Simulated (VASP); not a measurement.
# CsYbCl3 (Pm) in VASP: single point with PBEsol+U

Aim: the single point of CsYbCl3 with PBEsol+U.

Everything below comes from runs of VASP 6.6.1. Logs are shortened: lines on timing, memory, paths and dates and some standing lists are left out, and cuts for length are marked.

## Step 1: The cell of the first run

The typed cell holds 5 atoms: a = 5.426 Å, b = 5.426 Å, c = 5.426 Å, α = 90.00°, β = 90.00°, γ = 90.00°.

## Step 2: Single point, PBEsol+U

The input, INCAR:

```
SYSTEM = CsYbCl3
PREC = Accurate ; ENCUT = 520
EDIFF = 1E-6 ; ISMEAR = -1
SIGMA = 0.01 ; LREAL = .False.
LASPH = .True. ; NELM = 150
ALGO = Normal ; ISIF = 2
LWAVE = .False. ; LCHARG = .False.
LMAXMIX = 6 ; LDAU = .True.
LDAUTYPE = 2 ; LDAUL = -1 3 -1
LDAUU = 0 4.5 0 ; LDAUJ = 0 0 0
LDAUPRINT = 1 ; GGA = PS
NBANDS = 35
```

The input, KPOINTS:

```
Automatic mesh
0
Gamma
  4 4 4
  0.5 0.5 0.5
```

The input, POSCAR:

```
CsYbCl3
1.0
    5.4257250000      0.0000000000      0.0000000000
    0.0000000000      5.4257250000      0.0000000000
    0.0000000000      0.0000000000      5.4257250000
Cs Yb Cl
1 1 3
Direct
    0.0009241621      0.0017045095      0.0000000000
    0.5018713834      0.5015790771      0.5000000000
    0.5018168733      0.5021251882      0.0000000000
    0.5026643487      0.0017051349      0.5000000000
    0.0019382326      0.5021010904      0.5000000000
```

Potentials or basis: VASP PAW PBE potentials, release 64 (Cs_sv, Yb, Cl).

The run is started by

```
$ cat potpaw_PBE.64/Cs_sv/POTCAR potpaw_PBE.64/Yb/POTCAR potpaw_PBE.64/Cl/POTCAR > POTCAR
$ mpirun -np 1 vasp_std > vasp.out
```

OUTCAR:

```text
SYSTEM = CsYbCl3
   PREC = Accurate
   ENCUT = 520
   EDIFF = 1E-6
   ISMEAR = -1
   LREAL = .False.
   LASPH = .True.
   NELM = 150
   ISIF = 2
   GGA = PS

 ion  position               nearest neighbor table
   1  0.001  0.002  0.000-
   2  0.502  0.502  0.500-   4 2.71   5 2.71   3 2.71   3 2.71   5 2.71   4 2.71
   3  0.502  0.502  0.000-   2 2.71   2 2.71
   4  0.503  0.002  0.500-   2 2.71   2 2.71
   5  0.002  0.502  0.500-   2 2.71   2 2.71

  LATTYP: Found a simple cubic cell.
 ALAT       =     5.4257250000

  Lattice vectors:

 A1 = (   5.4257250000,   0.0000000000,   0.0000000000)
 A2 = (   0.0000000000,   5.4257250000,   0.0000000000)
 A3 = (   0.0000000000,   0.0000000000,   5.4257250000)

Analysis of symmetry for initial positions (statically):
=====================================================================
 Subroutine PRICEL returns:
 Original cell was already a primitive cell.

 Routine SETGRP: Setting up the symmetry group for a
 simple cubic supercell.

 Subroutine GETGRP returns: Found  2 space group operations
 (whereof  2 operations were pure point group operations)
 out of a pool of 48 trial point group operations.

The static configuration has the point symmetry C_1h.

Analysis of symmetry for dynamics (positions and initial velocities):
=====================================================================
 Subroutine PRICEL returns:
 Original cell was already a primitive cell.

 Routine SETGRP: Setting up the symmetry group for a
 simple cubic supercell.

 Subroutine GETGRP returns: Found  2 space group operations
 (whereof  2 operations were pure point group operations)
 out of a pool of 48 trial point group operations.

The dynamic configuration has the point symmetry C_1h.

 Subroutine INISYM returns: Found  2 space group operations
 (whereof  2 operations are pure point group operations),
 and found     1 'primitive' translations

----------------------------------------------------------------------------------------

                                     Primitive cell

  volume of cell :     159.7252

  direct lattice vectors                    reciprocal lattice vectors
     5.425725000  0.000000000  0.000000000     0.184307166  0.000000000  0.000000000
     0.000000000  5.425725000  0.000000000     0.000000000  0.184307166  0.000000000
     0.000000000  0.000000000  5.425725000     0.000000000  0.000000000  0.184307166

  length of vectors
     5.425725000  5.425725000  5.425725000     0.184307166  0.184307166  0.184307166

  position of ions in fractional coordinates (direct lattice)
     0.000924162  0.001704510  0.000000000
     0.501871383  0.501579077  0.500000000
     0.501816873  0.502125188  0.000000000
     0.502664349  0.001705135  0.500000000
     0.001938233  0.502101090  0.500000000

  ion indices of the primitive-cell ions
   primitive index   ion index
                 1           1
                 2           2
                 3           3
                 4           4
                 5           5

[... 82 lines left out ...]
     AMIX_MAG =   1.60;   BMIX_MAG =  1.00
  volume/ion in A,a.u.               =      31.95       215.58
  Fermi-wavevector in a.u.,A,eV,Ry     =   1.140464  2.155165 17.696533  1.300658
  Thomas-Fermi vector in A             =   2.277166
   LORBIT       =      0    0 simple, 1 ext, 2 COOP (PROOUT), +10 PAW based schemes
 LDA+U is selected, type is set to LDAUTYPE =  2
   angular momentum for each species LDAUL =    -1    3   -1
   U (eV)           for each species LDAUU =   0.0  4.5  0.0
   J (eV)           for each species LDAUJ =   0.0  0.0  0.0
   GGA     = PS    functional components
   LHFCALC =     F    Hartree Fock is set to
   AEXX    =    0.0000 exact exchange contribution
   IVDW    =     0    specifies the selected vdW correction
   LEPSILON=     F    determine dielectric tensor
   LRPA    =     F    only Hartree local field effects (RPA)
 non-spin polarized calculation
  energy-cutoff  :      520.00
  volume of cell :      159.73
 maximum number of plane-waves:      4323
   NGX = 21   NGY = 21   NGZ = 21

atom =   2  type =  2  l = 3

 onsite density matrix

spin component  1

  0.9914  0.0000  0.0012  0.0000 -0.0000  0.0000 -0.0000
  0.0000  0.9880  0.0000 -0.0000  0.0000  0.0000  0.0000
  0.0012  0.0000  0.9907  0.0000  0.0000  0.0000  0.0000
  0.0000 -0.0000  0.0000  0.9923  0.0000 -0.0000  0.0000
 -0.0000  0.0000  0.0000  0.0000  0.9907  0.0000 -0.0012
  0.0000  0.0000  0.0000 -0.0000  0.0000  0.9898  0.0000
 -0.0000  0.0000  0.0000  0.0000 -0.0012  0.0000  0.9914

spin component  2

  0.9914  0.0000  0.0012  0.0000 -0.0000  0.0000 -0.0000
  0.0000  0.9880  0.0000 -0.0000  0.0000  0.0000  0.0000
  0.0012  0.0000  0.9907  0.0000  0.0000  0.0000  0.0000
  0.0000 -0.0000  0.0000  0.9923  0.0000 -0.0000  0.0000
 -0.0000  0.0000  0.0000  0.0000  0.9907  0.0000 -0.0012
  0.0000  0.0000  0.0000 -0.0000  0.0000  0.9898  0.0000
 -0.0000  0.0000  0.0000  0.0000 -0.0012  0.0000  0.9914

 occupancies and eigenvectors

  o =  0.9880  v = -0.0000 -1.0000  0.0000 -0.0002  0.0000  0.0000  0.0000  0.0000  0.0000  0.0000  0.0000  0.0000  0.0000  0.0000      0.0000  0.0000  0.0000  0.0000  0.0000  0.0000  0.0000  0.0000  0.0000  0.0000  0.0000  0.0000  0.0000  0.0000
  o =  0.9880  v =  0.0000  0.0000  0.0000  0.0000  0.0000  0.0000  0.0000 -0.0000 -1.0000  0.0000 -0.0002  0.0000  0.0000  0.0000      0.0000  0.0000  0.0000  0.0000  0.0000  0.0000  0.0000  0.0000  0.0000  0.0000  0.0000  0.0000  0.0000  0.0000
  o =  0.9898  v = -0.5088 -0.0000  0.6570 -0.0000 -0.4398  0.0000 -0.3406  0.0000  0.0000  0.0000  0.0000  0.0000  0.0000  0.0000      0.0000  0.0000  0.0000  0.0000  0.0000  0.0000  0.0000  0.0000  0.0000  0.0000  0.0000  0.0000  0.0000  0.0000
  o =  0.9898  v =  0.0000  0.0000  0.0000  0.0000  0.0000  0.0000  0.0000 -0.5088 -0.0000  0.6570 -0.0000 -0.4398  0.0000 -0.3406      0.0000  0.0000  0.0000  0.0000  0.0000  0.0000  0.0000  0.0000  0.0000  0.0000  0.0000  0.0000  0.0000  0.0000
  o =  0.9898  v = -0.0000 -0.0000  0.0000 -0.0000 -0.0000 -1.0000 -0.0000  0.0000  0.0000  0.0000  0.0000  0.0000  0.0000  0.0000      0.0000  0.0000  0.0000  0.0000  0.0000  0.0000  0.0000  0.0000  0.0000  0.0000  0.0000  0.0000  0.0000  0.0000
  o =  0.9898  v =  0.0000  0.0000  0.0000  0.0000  0.0000  0.0000  0.0000 -0.0000 -0.0000  0.0000 -0.0000 -0.0000 -1.0000 -0.0000      0.0000  0.0000  0.0000  0.0000  0.0000  0.0000  0.0000  0.0000  0.0000  0.0000  0.0000  0.0000  0.0000  0.0000
  o =  0.9898  v =  0.0000  0.0000  0.0000  0.0000  0.0000  0.0000  0.0000  0.3406 -0.0000 -0.4398 -0.0000 -0.6570 -0.0000 -0.5089      0.0000  0.0000  0.0000  0.0000  0.0000  0.0000  0.0000  0.0000  0.0000  0.0000  0.0000  0.0000  0.0000  0.0000
  o =  0.9898  v =  0.3406 -0.0000 -0.4398 -0.0000 -0.6570 -0.0000 -0.5089  0.0000  0.0000  0.0000  0.0000  0.0000  0.0000  0.0000      0.0000  0.0000  0.0000  0.0000  0.0000  0.0000  0.0000  0.0000  0.0000  0.0000  0.0000  0.0000  0.0000  0.0000
  o =  0.9923  v =  0.0000  0.0000  0.0000  0.0000  0.0000  0.0000  0.0000  0.0000 -0.0002  0.0000  1.0000 -0.0000 -0.0000  0.0000      0.0000  0.0000  0.0000  0.0000  0.0000  0.0000  0.0000  0.0000  0.0000  0.0000  0.0000  0.0000  0.0000  0.0000
  o =  0.9923  v =  0.0000 -0.0002  0.0000  1.0000 -0.0000 -0.0000  0.0000  0.0000  0.0000  0.0000  0.0000  0.0000  0.0000  0.0000      0.0000  0.0000  0.0000  0.0000  0.0000  0.0000  0.0000  0.0000  0.0000  0.0000  0.0000  0.0000  0.0000  0.0000
  o =  0.9923  v =  0.2968  0.0000  0.2299 -0.0000 -0.5675  0.0000  0.7328  0.0000  0.0000  0.0000  0.0000  0.0000  0.0000  0.0000      0.0000  0.0000  0.0000  0.0000  0.0000  0.0000  0.0000  0.0000  0.0000  0.0000  0.0000  0.0000  0.0000  0.0000
  o =  0.9923  v =  0.0000  0.0000  0.0000  0.0000  0.0000  0.0000  0.0000  0.2968  0.0000  0.2299 -0.0000 -0.5675  0.0000  0.7328      0.0000  0.0000  0.0000  0.0000  0.0000  0.0000  0.0000  0.0000  0.0000  0.0000  0.0000  0.0000  0.0000  0.0000
  o =  0.9923  v =  0.0000  0.0000  0.0000  0.0000  0.0000  0.0000  0.0000 -0.7328  0.0000 -0.5675 -0.0000 -0.2299  0.0000  0.2968      0.0000  0.0000  0.0000  0.0000  0.0000  0.0000  0.0000  0.0000  0.0000  0.0000  0.0000  0.0000  0.0000  0.0000
  o =  0.9923  v = -0.7328  0.0000 -0.5675 -0.0000 -0.2299  0.0000  0.2968  0.0000  0.0000  0.0000  0.0000  0.0000  0.0000  0.0000      0.0000  0.0000  0.0000  0.0000  0.0000  0.0000  0.0000  0.0000  0.0000  0.0000  0.0000  0.0000  0.0000  0.0000

 number of electron      54.0000009 magnetization

 Free energy of the ion-electron system (eV)
  ---------------------------------------------------
  ext. energy  EPLUGINS =         0.00000000
  ---------------------------------------------------
  free energy    TOTEN  =       -21.44685182 eV

  energy without entropy =      -21.44685182  energy(sigma->0) =      -21.44685182

 E-fermi :   2.5086     XC(G=0):  -8.4362

 val. band max:        2.1961871569   @ k =   0.1250   0.1250   0.1250
 cond. band min:       4.6595205080   @ k =   0.1250   0.1250   0.1250
 fundamental gap:      2.4633333511
 Fermi energy:         2.5086142289

 k-point     1 :       0.1250    0.1250    0.1250
  band No.  band energies     occupation
      1     -47.8200      2.00000
      2     -20.4904      2.00000
      3     -20.4899      2.00000
      4     -20.4899      2.00000
      5     -19.9882      2.00000
      6     -13.7900      2.00000
[... 597 lines left out ...]
     34       7.8455      0.00000
     35       7.8661      0.00000

------------------------ aborting loop because EDIFF is reached ----------------------------------------

  FORCE on cell =-STRESS in cart. coord.  units (eV):
  Direction    XX          YY          ZZ          XY          YZ          ZX
  --------------------------------------------------------------------------------------
  -------------------------------------------------------------------------------------
  Total       -1.0126862     -1.0127362     -1.0132626     -0.0001281      0.0000000      0.0000000
  in kB      -10.1580919    -10.1585935    -10.1638741     -0.0012847      0.0000000      0.0000000
  external PRESSURE =     -10.1601865 kB  Pullay stress =       0.0000000 kB

 VOLUME and BASIS-vectors are now :
 -----------------------------------------------------------------------------
  energy-cutoff  :      520.00
  volume of cell :      159.73
      direct lattice vectors                 reciprocal lattice vectors
     5.425725000  0.000000000  0.000000000     0.184307166  0.000000000  0.000000000
     0.000000000  5.425725000  0.000000000     0.000000000  0.184307166  0.000000000
     0.000000000  0.000000000  5.425725000     0.000000000  0.000000000  0.184307166

 POSITION                                       TOTAL-FORCE (eV/Angst)
 -----------------------------------------------------------------------------------
      0.00501      0.00925      0.00000         0.001584     -0.000510      0.000000
      2.72302      2.72143      2.71286         0.001040      0.003849      0.000000
      2.72272      2.72439      0.00000        -0.000037     -0.001829      0.000000
      2.72732      0.00925      2.71286        -0.002279      0.000249      0.000000
      0.01052      2.72426      2.71286        -0.000309     -0.001759      0.000000
 -----------------------------------------------------------------------------------
    total drift:                               -0.000170     -0.000196      0.000013

  FREE ENERGIE OF THE ION-ELECTRON SYSTEM (eV)
  ---------------------------------------------------
  free  energy   TOTEN  =       -21.4468518204 eV

  energy  without entropy=      -21.4468518204  energy(sigma->0) =      -21.44685182
```

It took 3 min on 1 thread of Intel Xeon Platinum 8259CL at 2.50GHz (Skylake/Cascade Lake), shared host; peak memory 0.3 GiB.

Results:

* Free energy: -21.4469 eV
* Pressure: -1.0 GPa
* Largest force: 0.004 eV/Å
* Band gap on the k mesh: 2.46 eV

Forces in eV/Å, atoms in the order of the input:
```
Cs   0.002 -0.001  0.000
Yb   0.001  0.004  0.000
Cl   0.000 -0.002  0.000
Cl  -0.002  0.000  0.000
Cl   0.000 -0.002  0.000
```

Levels at points of the mesh, in eV from the valence-band top:
```
           k point  band 23  band 24  band 25  band 26  band 27  band 28  band 29  band 30  band 31  band 32
(0.12, 0.12, 0.12)    -0.06    -0.05    -0.02     0.00     0.00     2.46     2.88     2.88     2.94     3.53
```

Eigenvalues of the final occupation matrices:
| site | spin | trace | eigenvalues |
| --- | --- | --- | --- |
| site 2 f | 1 | 6.93 | 0.99 0.99 0.99 0.99 0.99 0.99 0.99 |
| site 2 f | 2 | 6.93 | 0.99 0.99 0.99 0.99 0.99 0.99 0.99 |

Caveat: the PAW data sets were made with another functional, which shifts forces and pressure a little; spin-orbit coupling is left out, which moves the levels of the heavy elements; a shifted mesh leaves out Γ, where band edges can lie. A k mesh can miss the band edges.
